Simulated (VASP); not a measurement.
# SnAs: structure and properties in VASP

What structure and properties does r2SCAN + rVV10 give SnAs, and how near are they to the measured ones? The steps: first try, relaxing cell and atoms (r2SCAN + rVV10), second relaxation, single point with fields (r2SCAN + rVV10), band structure (r2SCAN + rVV10), density of states (r2SCAN + rVV10), vibrations at Γ (r2SCAN + rVV10), band structure (r2SCAN + rVV10 + SOC), a single point (r2SCAN + rVV10), changed input and relaxing the atoms (r2SCAN + rVV10), changed input. Left out of this account: 1 further run (core levels: core levels are not valid at this level). The start is a cell from a database of measured crystal structures.

Program: VASP 6.6.1. Level of theory: r2SCAN with rVV10; plane waves and PAW (Sn_d, As), in the first sound run; inputs show where later runs differ. Results are calculated unless marked as measured.

Experimental background.

“Electronic Band Structure and Superconducting Properties of SnAs” (2019, arxiv:1910.07426) quotes from earlier work for SnAs, NaCl-type (earlier literature sample): lattice constant a (cubic lattice parameter, earlier experiment) 5.72513 ± 4e-05 Å [literature value quoted from Ref. 14].

This is a report of a sequence of runs, with most program output left out.

The database entry behind the starting cell differs from later determinations by our own check (an axis about 0.7 % short against later determinations), so it need not match the best structure at ambient conditions.

**1. The starting structure**

The structure is cubic, space group Fm-3m (No. 225). Conventional cell: a = 5.681 Å, b = 5.681 Å, c = 5.681 Å, α = 90.00°, β = 90.00°, γ = 90.00°. Nearest to Sn lie 6 As at 2.84 Å. Nearest to As lie 6 Sn at 2.84 Å. Farther neighbours are not listed.

**2. First try**

This run is made with a changed input; what comes of it follows.

File INCAR:

```
SYSTEM = SnAs
PREC = Accurate
ENCUT = 120
EDIFF = 1E-06
NELM = 90
ISMEAR = 0
SIGMA = 0.05
LREAL = .FALSE.
ALGO = Normal
METAGGA = R2SCAN
LUSE_VDW = .TRUE.
IVDW_NL = 2
BPARAM = 11.95
CPARAM = 0.0093
LASPH = .TRUE.
NBANDS = 15
LORBIT = 11
LWAVE = .FALSE.
LCHARG = .FALSE.
KPAR = 2
IBRION = 2
NSW = 30
ISIF = 3
EDIFFG = -0.01
```

File POSCAR:

```
SnAs
1.0
    0.0000000000      2.8405000000      2.8405000000
    2.8405000000      0.0000000000      2.8405000000
    2.8405000000      2.8405000000      0.0000000000
Sn As
1 1
Direct
    0.0000000000      0.0000000000      0.0000000000
    0.5000000000      0.5000000000      0.5000000000
```

File KPOINTS:

```
Automatic mesh
0
Gamma
6 6 6
0 0 0
```

The projector-augmented-wave data sets are Sn_d and As (PBE family, release 64).

Command:

```bash
$ mpirun -np 2 vasp_std
```

The job ended after 15 s (2 MPI ranks of AMD EPYC 7R43, shared host).

The run ended with an error.

VASP's message: “Orbital orthonormalization failed in the inversion of matrix LAPACK: Routine ZPOTRF failed! kpoint: 1 spin: 1”. No number of this run is used.

The fault in the input: cutoff far too low (ENCUT = 120). Raise ENCUT to at least the largest default of the data sets.

**3. Relaxing cell and atoms (r2SCAN + rVV10)**

The start need not lie at this functional's minimum. ISIF = 3 frees volume, shape and positions, and EDIFFG sets the threshold on forces and stress at which the search stops.

Edit INCAR of step 2 so:

```diff
@@ -2,5 +2,5 @@
 PREC = Accurate
-ENCUT = 120
+ENCUT = 400
 EDIFF = 1E-06
-NELM = 90
+NELM = 100
 ISMEAR = 0
@@ -21,3 +21,3 @@
 IBRION = 2
-NSW = 30
+NSW = 60
 ISIF = 3
```

POSCAR is that of step 2.

KPOINTS is that of step 2.

Command:

```bash
$ mpirun -np 2 vasp_std
```

The job ended after 2.3 min (2 MPI ranks; peak memory 0.46 GiB).

This run has no spin polarisation. Its electron count is odd, so without a moment it is a metal by construction. The k-mesh is coarse for a metal. The PAW data sets were made with PBE, which is usual practice but a small mismatch for other functionals. The run keeps the 48 symmetry operations of its start, so it cannot find a distortion of lower symmetry.

Step by step:

| step | energy less that of the first step (eV) | largest force (eV/Å) | pressure (GPa) | volume (Å³) |
| --- | --- | --- | --- | --- |
| 1 | 0.0000 | 0.0000 | 1.74 | 45.84 |
| 2 | -0.0029 | 0.0000 | -1.06 | 47.51 |
| 3 | -0.0052 | 0.0000 | 0.01 | 46.82 |

| conventional cell, symmetrised | before | after | change |
| --- | --- | --- | --- |
| a (Å) | 5.681 | 5.721 | +0.7 % |
| b (Å) | 5.681 | 5.721 | +0.7 % |
| c (Å) | 5.681 | 5.721 | +0.7 % |
| volume (Å³/atom) | 22.92 | 23.41 | +2.1 % |

Final coordinates:

```
Sn As
1.0
     0.00000    2.86069    2.86069
     2.86069    0.00000    2.86069
     2.86069    2.86069    0.00000
Sn As
1 1
Cartesian
  0.0000 0.0000 0.0000
  2.8607 2.8607 2.8607
```

Numbers from this step:

```yaml
electrons: 19
bands: 15
irreducible_k_points: 16
symmetry_operations: 48
free_energy_toten: -39.07 eV
energy_at_zero_smearing: -39.07 eV
fermi_energy: 6.7 eV
pressure: 0.006894 GPa
metallic: yes
scf_cycles_over_all_ionic_steps: 30
```

It ends with forces that vanish by symmetry and a pressure of 0.01 GPa. The volume lies +2.1 % from that of the database's start.

**4. Second relaxation**

The basis stayed that of the start cell while the cell moved. A rerun from the cell reached resets it; the error of the finite cutoff stays.

INCAR is that of step 3.

File POSCAR:

```
SnAs
1.0
    0.0000000000      2.8606905512      2.8606905512
    2.8606905512      0.0000000000      2.8606905512
    2.8606905512      2.8606905512      0.0000000000
Sn As
1 1
Direct
    0.0000000000      0.0000000000      0.0000000000
    0.5000000000      0.5000000000      0.5000000000
```

KPOINTS is that of step 3.

Command:

```bash
$ mpirun -np 2 vasp_std
```

It took 48 s on 2 MPI ranks; peak memory 0.44 GiB; 93 s of CPU time.

Little changed from the start: no atom moved by 0.005 Å and no cell edge by 0.1 %.

Numbers from this step:

* Fermi energy: 6.700 eV
* pressure: 0.04543 GPa
* SCF cycles over all ionic steps: 12

It ends with forces that vanish by symmetry and a pressure of 0.05 GPa. The volume moved by under 0.01 %: the run met its threshold at the first step.

**5. Single point with fields (r2SCAN + rVV10)**

A single point on the relaxed cell gives a clean self-consistent state, with density, ELF and potential written out.

Edit INCAR of step 4 so:

```diff
@@ -18,7 +18,5 @@
 LWAVE = .FALSE.
-LCHARG = .FALSE.
-KPAR = 2
-IBRION = 2
-NSW = 60
-ISIF = 3
-EDIFFG = -0.01
+LCHARG = .TRUE.
+ISIF = 2
+LELF = .TRUE.
+LVHAR = .TRUE.
```

POSCAR is that of step 4.

KPOINTS is that of step 4.

Command:

```bash
$ mpirun -np 2 vasp_std
```

The job ended after 39 s (2 MPI ranks; peak memory 0.33 GiB).

Numbers from this step:

| Item | Value |
| --- | --- |
| SCF cycles | 12 |
| bands | 16 |
| pressure | 0.04514 GPa |

Valence electrons inside each PAW sphere by angular momentum. Sphere charges, by row:

| atom | s (e) | p (e) | d (e) | tot (e) |
| --- | --- | --- | --- | --- |
| Sn1 | 1.196 | 0.973 | 10.02 | 12.19 |
| As2 | 1.251 | 1.491 | 0.036 | 2.778 |

ELF in the ac plane of the conventional cell at fractional y = 0.000, with atoms of Sn and As within 0.2 Å of it. It is the smooth field of the valence electrons, not physical close to the nuclei.

Ten even steps from '0' (0.12) to '9' (0.82), each cell a mean:
```
0034699768985420
2333589999963332
4321258999631234
5420025676300135
8751013443200368
9985223333323699
8997433002336998
5898542010347996
6898542000346997
9996333223335899
9963123443212589
7630013554200256
4320036887510134
3332369999852233
0233699889974330
1034799658985420
```
Columns run along a (5.7 Å), rows up along c (5.7 Å), edges of the conventional cell, whose origin can differ from the input's. Atoms in or near the plane, at fractional coordinates: Sn at (0.00, 0.00), Sn at (0.50, 0.50), As at (0.50, 0.00), As at (0.00, 0.50).

Valence density in the ac plane of the conventional cell at fractional y = 0.000, with atoms of Sn and As within 0.2 Å of it. It is the smooth field of the valence electrons, not physical close to the nuclei.

Values in e/Å³, 16 rows by 16 columns, each cell a mean:
```
 9  5  1  0  0  0  1  0  0  0  1  0  0  1  3  7
 3  2  1  0  0  0  1  1  1  1  0  0  0  0  1  3
 1  0  0  0  0  0  0  0  0  0  0  0  0  0  0  1
 0  0  0  0  0  0  0  0  0  0  0  0  0  0  0  0
 0  0  0  0  0  0  0  0  0  0  0  0  0  0  0  0
 1  0  0  0  0  0  1  1  1  1  0  0  0  0  0  1
 0  1  0  0  0  0  2  5  6  3  1  0  0  0  1  0
 0  0  1  0  0  1  3  9 11  6  1  0  0  0  1  0
 0  0  1  0  0  1  3  7  9  5  1  0  0  0  1  0
 1  1  0  0  0  0  1  3  3  2  1  0  0  0  1  1
 0  0  0  0  0  0  0  1  1  0  0  0  0  0  0  0
 0  0  0  0  0  0  0  0  0  0  0  0  0  0  0  0
 0  0  0  0  0  0  0  0  0  0  0  0  0  0  0  0
 1  1  0  0  0  0  0  1  1  0  0  0  0  0  1  1
 6  3  1  0  0  0  1  0  0  1  0  0  0  0  2  5
11  6  1  0  0  0  1  0  0  0  1  0  0  1  3  9
```
Columns run along a (5.7 Å), rows up along c (5.7 Å), edges of the conventional cell, whose origin can differ from the input's. Atoms in or near the plane, at fractional coordinates: Sn at (0.00, 0.00), Sn at (0.50, 0.50), As at (0.50, 0.00), As at (0.00, 0.50).

Electrostatic potential energy in the ac plane of the conventional cell at fractional y = 0.000, with atoms of Sn and As within 0.2 Å of it. With pseudopotentials it is smooth inside the atoms' cores, unlike the true potential.

Ten even steps from '_' (-95 eV) to '@' (3 eV), each cell a mean:
```
__..**@@@@%%++****++##@@@@%%--__
--++%%@@@@@@##++++**%%@@@@@@**--
##%%@@@@@@@@@@%%%%@@@@@@@@@@@@%%
@@@@@@@@@@@@@@@@@@@@@@@@@@@@@@@@
@@@@@@@@@@@@@@@@@@@@@@@@@@@@@@@@
##%%@@@@@@@@%%**++##@@@@@@@@%%##
++++%%@@@@%%++....--##@@@@@@**++
%%++##@@@@##--____..++@@@@%%++**
**++##@@@@%%--____..**@@@@%%++**
++**%%@@@@@@**----++%%@@@@@@##++
%%@@@@@@@@@@@@%%##%%@@@@@@@@@@%%
@@@@@@@@@@@@@@@@@@@@@@@@@@@@@@@@
@@@@@@@@@@@@@@@@@@@@@@@@@@@@@@@@
++##@@@@@@@@%%####%%@@@@@@@@%%**
..--##@@@@@@**++++++%%@@@@%%++..
__..++@@@@%%++**%%++##@@@@##--__
```
Columns run along a (5.7 Å; values clipped at the 3rd and 97th percentile), rows up along c (5.7 Å), edges of the conventional cell, whose origin can differ from the input's. Atoms in or near the plane, at fractional coordinates: Sn at (0.00, 0.00), Sn at (0.50, 0.50), As at (0.50, 0.00), As at (0.00, 0.50).

In this run the pressure is 0.05 GPa, small enough to go on.

**6. Band structure (r2SCAN + rVV10)**

Levels along the symmetry lines show where the bands peak and cross; KPOINTS_OPT computes them in the converged potential.

Edit INCAR of step 5 so:

```diff
@@ -15,8 +15,6 @@
 LASPH = .TRUE.
-NBANDS = 15
+NBANDS = 21
 LORBIT = 11
 LWAVE = .FALSE.
-LCHARG = .TRUE.
-ISIF = 2
-LELF = .TRUE.
-LVHAR = .TRUE.
+LCHARG = .FALSE.
+KPAR = 2
```

POSCAR is that of step 5.

KPOINTS is that of step 5.

File KPOINTS_OPT:

```
Line mode
16
Line-mode
Reciprocal
  0.00000000   0.00000000   0.00000000 GAMMA
  0.50000000   0.00000000   0.50000000 X

  0.50000000   0.00000000   0.50000000 X
  0.50000000   0.25000000   0.75000000 W

  0.50000000   0.25000000   0.75000000 W
  0.37500000   0.37500000   0.75000000 K

  0.37500000   0.37500000   0.75000000 K
  0.00000000   0.00000000   0.00000000 GAMMA

  0.00000000   0.00000000   0.00000000 GAMMA
  0.50000000   0.50000000   0.50000000 L

  0.50000000   0.50000000   0.50000000 L
  0.62500000   0.25000000   0.62500000 U

  0.62500000   0.25000000   0.62500000 U
  0.50000000   0.25000000   0.75000000 W

  0.50000000   0.25000000   0.75000000 W
  0.50000000   0.50000000   0.50000000 L

  0.50000000   0.50000000   0.50000000 L
  0.37500000   0.37500000   0.75000000 K

  0.62500000   0.25000000   0.62500000 U
  0.50000000   0.00000000   0.50000000 X
```

Command:

```bash
$ mpirun -np 2 vasp_std
```

It took 3.4 min on 2 MPI ranks; peak memory 0.44 GiB.

Spin-orbit coupling is off here; with elements this heavy it splits and shifts levels by tenths of an eV or more.

Numbers from this step:

| Quantity | Value |
| --- | --- |
| bands | 21 |
| pressure | 0.05038 GPa |

The electronic bands at the labelled points (eV, zero at the Fermi level; # counts the bands kept):

| point | #1 | #2 | #3 | #4 | #5 | #6 | #7 | #8 |
| --- | --- | --- | --- | --- | --- | --- | --- | --- |
| Γ | -2.16 | -1.00 | -1.00 | -1.00 | 6.09 | 6.09 | 6.09 | 6.66 |
| 0.47 of the way | -4.96 | -2.20 | -2.20 | -0.32 | 4.23 | 4.49 | 6.52 | 6.52 |
| X | -5.84 | -5.35 | -3.27 | -3.27 | 3.31 | 8.28 | 8.28 | 9.96 |
| 0.47 of the way | -6.32 | -5.60 | -3.76 | -1.60 | 4.22 | 5.95 | 8.58 | 9.15 |
| W | -7.03 | -4.82 | -4.82 | 1.19 | 2.64 | 6.66 | 6.66 | 9.67 |
| 0.47 of the way | -7.10 | -5.16 | -3.93 | 0.02 | 3.79 | 5.73 | 7.84 | 8.45 |
| K | -7.18 | -5.30 | -2.60 | -1.55 | 5.15 | 5.55 | 6.89 | 8.52 |
| 0.47 of the way | -6.42 | -3.05 | -0.29 | 1.71 | 2.26 | 2.71 | 5.86 | 7.96 |
| Γ | -2.16 | -1.00 | -1.00 | -1.00 | 6.09 | 6.09 | 6.09 | 6.66 |
| 0.53 of the way | -6.08 | -0.84 | -0.84 | 1.20 | 3.24 | 3.24 | 3.87 | 7.51 |
| L | -8.56 | -0.49 | -0.49 | 1.44 | 1.72 | 1.72 | 2.95 | 10.80 |
| 0.53 of the way | -8.10 | -3.38 | -1.67 | -0.29 | 3.52 | 3.99 | 6.52 | 8.18 |
| U | -7.18 | -5.30 | -2.60 | -1.55 | 5.15 | 5.55 | 6.89 | 8.52 |
| 0.47 of the way | -7.12 | -5.19 | -3.75 | -0.22 | 4.02 | 5.65 | 7.99 | 8.21 |
| W | -7.03 | -4.82 | -4.82 | 1.19 | 2.64 | 6.66 | 6.66 | 9.67 |
| 0.53 of the way | -8.09 | -3.09 | -2.50 | 0.96 | 2.00 | 4.97 | 6.38 | 8.56 |
| L | -8.56 | -0.49 | -0.49 | 1.44 | 1.72 | 1.72 | 2.95 | 10.80 |
| 0.47 of the way | -8.20 | -2.96 | -1.49 | -0.05 | 3.21 | 3.62 | 6.01 | 8.55 |
| K | -7.18 | -5.30 | -2.60 | -1.55 | 5.15 | 5.55 | 6.89 | 8.52 |
| jump to U | -7.18 | -5.30 | -2.60 | -1.55 | 5.15 | 5.55 | 6.89 | 8.52 |
| 0.47 of the way | -6.19 | -5.68 | -3.08 | -2.52 | 3.94 | 7.16 | 7.69 | 9.47 |
| X | -5.84 | -5.35 | -3.27 | -3.27 | 3.31 | 8.28 | 8.28 | 9.96 |

Of the projections kept (Sn, As), the largest for each band there; the rest of the weight can lie on other orbitals:

| point | #1 | #2 | #3 | #4 | #5 | #6 | #7 | #8 |
| --- | --- | --- | --- | --- | --- | --- | --- | --- |
| Γ | Sn 0.56 | As 0.69 | As 0.69 | As 0.69 | Sn 0.79 | Sn 0.79 | Sn 0.79 | Sn 0.62 |
| X | Sn 0.52 | Sn 0.84 | As 0.56 | As 0.56 | Sn 0.67 | Sn 0.58 | Sn 0.58 | As 0.69 |
| W | Sn 0.89 | Sn 0.50 | Sn 0.50 | As 0.67 | Sn 0.83 | As 0.73 | As 0.73 | Sn 0.65 |
| K | Sn 0.86 | Sn 0.51 | As 0.58 | Sn 0.62 | As 0.68 | Sn 0.63 | Sn 0.72 | As 0.77 |
| Γ | Sn 0.56 | As 0.69 | As 0.69 | As 0.69 | Sn 0.79 | Sn 0.79 | Sn 0.79 | Sn 0.62 |
| L | Sn 0.82 | As 0.87 | As 0.87 | Sn 0.58 | Sn 0.91 | Sn 0.91 | Sn 0.60 | As 0.70 |

There is no gap at this level.

**7. Density of states (r2SCAN + rVV10)**

Here the states are counted by energy and projected on the atoms. The mesh is finer than in the run before.

Edit INCAR of step 6 so:

```diff
@@ -5,3 +5,3 @@
 NELM = 100
-ISMEAR = 0
+ISMEAR = -5
 SIGMA = 0.05
@@ -20 +20,2 @@
 KPAR = 2
+NEDOS = 2001
```

POSCAR is that of step 6.

File KPOINTS:

```
Automatic mesh
0
Gamma
9 9 9
0 0 0
```

Command:

```bash
$ mpirun -np 2 vasp_std
```

Run time: 96 s. Hardware: 2 MPI ranks; peak memory 0.47 GiB.

With tetrahedra the forces and stress of a metal are not exact derivatives of the energy.

This step gave:

```yaml
scf_cycles: 14
irreducible_k_points: 35
free_energy_toten: -39.11 eV
fermi_energy: 7.027 eV
pressure: 0.3132 GPa
dos_at_the_fermi_level: 0.7958 states/eV/cell
```

The density of states has structure finer than the step of the table below, so its rows give means over 0.5 eV, whole bins alone (the curve runs from -12.0 to 8.00 eV). Peaks (eV: height): total -11.08: 2.09, 5.11: 1.67, 6.94: 1.72, 7.74: 2.17; As p -1.31: 0.446, 0.34: 0.276, 5.11: 0.301, 6.94: 0.315; Sn p -3.50: 0.256, 2.53: 0.604, 5.11: 0.313, 7.74: 0.462; Sn s -8.71: 0.165, -7.91: 0.569, -7.47: 0.575, 0.37: 0.178; As s -11.08: 1.21, -10.95: 0.821.

States under -12.0 eV and over 8.0 eV are left out. Table of density of states by energy, zero at the Fermi level; means over each step; values in states/eV/cell:

| energy (eV) | total | As p | Sn p | Sn s | As s | Sn d |
| --- | --- | --- | --- | --- | --- | --- |
| -11.5 | 1.25 | 0.00450 | 0.0507 | 0.0517 | 0.669 | 0.0128 |
| -11.0 | 0.943 | 0.00152 | 0.0268 | 0.0252 | 0.544 | 0.0177 |
| -10.5 | 0 | 0 | 0 | 0 | 0 | 0 |
| -10.0 | 0 | 0 | 0 | 0 | 0 | 0 |
| -9.5 | 0 | 0 | 0 | 0 | 0 | 0 |
| -9.0 | 0.00256 | 2.6e-4 | 1.5e-5 | 0.00116 | 5.0e-5 | 1.3e-5 |
| -8.5 | 0.361 | 0.0352 | 0.00361 | 0.162 | 0.0106 | 0.00163 |
| -8.0 | 0.909 | 0.0822 | 0.0121 | 0.415 | 0.0395 | 0.00408 |
| -7.5 | 1.02 | 0.0880 | 0.0176 | 0.464 | 0.0642 | 0.00464 |
| -7.0 | 0.624 | 0.0549 | 0.0153 | 0.257 | 0.0675 | 0.00359 |
| -6.5 | 0.532 | 0.0486 | 0.0164 | 0.201 | 0.0744 | 0.00377 |
| -6.0 | 0.258 | 0.0282 | 0.0130 | 0.0803 | 0.0425 | 0.00169 |
| -5.5 | 0.446 | 0.0713 | 0.0634 | 0.0671 | 0.0321 | 0.00230 |
| -5.0 | 0.606 | 0.114 | 0.106 | 0.0496 | 0.0230 | 0.00454 |
| -4.5 | 0.689 | 0.142 | 0.126 | 0.0382 | 0.0190 | 0.00712 |
| -4.0 | 0.855 | 0.193 | 0.161 | 0.0314 | 0.0165 | 0.0102 |
| -3.5 | 1.18 | 0.292 | 0.227 | 0.0281 | 0.0134 | 0.0155 |
| -3.0 | 1.17 | 0.306 | 0.215 | 0.0289 | 0.0132 | 0.0200 |
| -2.5 | 1.16 | 0.321 | 0.201 | 0.0313 | 0.0139 | 0.0238 |
| -2.0 | 1.18 | 0.349 | 0.184 | 0.0367 | 0.0151 | 0.0291 |
| -1.5 | 1.23 | 0.390 | 0.170 | 0.0466 | 0.0163 | 0.0341 |
| -1.0 | 0.931 | 0.291 | 0.116 | 0.0556 | 0.0137 | 0.0307 |
| -0.5 | 0.533 | 0.118 | 0.0894 | 0.0721 | 0.0120 | 0.0135 |
| 0.0 | 0.846 | 0.189 | 0.136 | 0.117 | 0.0200 | 0.0238 |
| 0.5 | 1.01 | 0.203 | 0.177 | 0.137 | 0.0381 | 0.0265 |
| 1.0 | 0.448 | 0.0783 | 0.0818 | 0.0628 | 0.0330 | 0.00940 |
| 1.5 | 0.0794 | 0.0105 | 0.0222 | 0.00686 | 0.00444 | 0.00138 |
| 2.0 | 0.784 | 0.0594 | 0.315 | 0.00641 | 0.0290 | 0.0120 |
| 2.5 | 1.28 | 0.122 | 0.475 | 0.0217 | 0.0611 | 0.0257 |
| 3.0 | 1.02 | 0.122 | 0.319 | 0.0284 | 0.0478 | 0.0300 |
| 3.5 | 1.14 | 0.142 | 0.251 | 0.0382 | 0.0370 | 0.0576 |
| 4.0 | 1.32 | 0.183 | 0.241 | 0.0496 | 0.0316 | 0.0731 |
| 4.5 | 1.12 | 0.204 | 0.243 | 0.0545 | 0.0266 | 0.0437 |
| 5.0 | 1.36 | 0.251 | 0.262 | 0.0480 | 0.0173 | 0.0571 |
| 5.5 | 1.29 | 0.242 | 0.223 | 0.0329 | 0.0129 | 0.0625 |
| 6.0 | 0.994 | 0.188 | 0.198 | 0.0248 | 0.00981 | 0.0475 |
| 6.5 | 1.30 | 0.223 | 0.280 | 0.0279 | 0.0141 | 0.0701 |
| 7.0 | 1.35 | 0.224 | 0.290 | 0.0198 | 0.0145 | 0.0826 |
| 7.5 | 1.32 | 0.180 | 0.287 | 0.0155 | 0.0122 | 0.0995 |

The finer mesh and the other smearing move the Fermi level by +0.33 eV from the 6×6×6 run, one measure of the sampling error in the zero of the bands above. Of the states within 0.3 eV of the Fermi level, the largest shares in the PAW spheres are As p 22 %, Sn p 16 % and Sn s 14 %. The rest lies in smaller channels or between the spheres.

**8. Vibrations at Γ (r2SCAN + rVV10)**

Zone-centre modes test whether the atoms sit at a minimum within this cell. IBRION = 6 takes the force constants from differences of forces between displaced cells, so the forces must be tight.

File INCAR:

```
SYSTEM = SnAs
PREC = Accurate
ENCUT = 400
EDIFF = 1E-08
NELM = 100
ISMEAR = 1
SIGMA = 0.2
LREAL = .FALSE.
ALGO = Normal
METAGGA = R2SCAN
LUSE_VDW = .TRUE.
IVDW_NL = 2
BPARAM = 11.95
CPARAM = 0.0093
LASPH = .TRUE.
NBANDS = 15
LORBIT = 11
LWAVE = .FALSE.
LCHARG = .FALSE.
KPAR = 2
IBRION = 6
NFREE = 2
POTIM = 0.015
ISIF = 2
NSW = 1
```

POSCAR is that of step 7.

File KPOINTS:

```
Automatic mesh
0
Gamma
12 12 12
0 0 0
```

Command:

```bash
$ mpirun -np 2 vasp_std
```

Run time: 14 min. Hardware: 2 MPI ranks; peak memory 0.67 GiB; 28 min of CPU time.

The last energy, forces, stress and levels in OUTCAR belong to the last displaced cell, not to the cell of POSCAR.

This step gave:

```yaml
bands: 15
irreducible_k_points: 72
pressure_of_the_cell: 0.2727 GPa
largest_force_of_the_cell: 0 eV/Å
```

The modes at Γ (shares of kinetic energy by element, %):

| mode | frequency (cm⁻¹) | symmetry | Sn % | As % |
| --- | --- | --- | --- | --- |
| 1 | -0.8 | acoustic | 60 | 40 |
| 2 | -0.8 | acoustic | 60 | 40 |
| 3 | -0.8 | acoustic | 60 | 40 |
| 4 | 90.1 | T1u | 40 | 60 |
| 5 | 90.1 | T1u | 40 | 60 |
| 6 | 90.1 | T1u | 40 | 60 |

Displacements in mode 6 (90.1 cm⁻¹), the largest set to 1:
```
Sn1  0.00  0.64  0.00
As2  0.00 -1.00  0.00
```

The three acoustic modes lie within 0.8 cm⁻¹ of zero, and all others are real. By the characters of their eigenvectors the optical modes sort into (cm⁻¹) infrared active: T1u 90.

(Part 1 of 2 ends here.)

[Lines on the potential files, build, host, timing and source positions are cut from VASP's logs without a mark.]

[Logs are printed without paths, hosts, clocks, repeated set-up lines and the standing remarks that a program may print on its own settings, such as how far it seeks lower states.]

[Hosts, paths, dates, database ids (printed as entryN), source tags and the programs' standing remarks are cut or masked in the printed files.]

[A measured line is paired with the nearest computed mode of its activity, which favours agreement.]

[In band tables of VASP the shares of atoms and orbitals are scaled to a sum of 1 inside the atoms' spheres.]
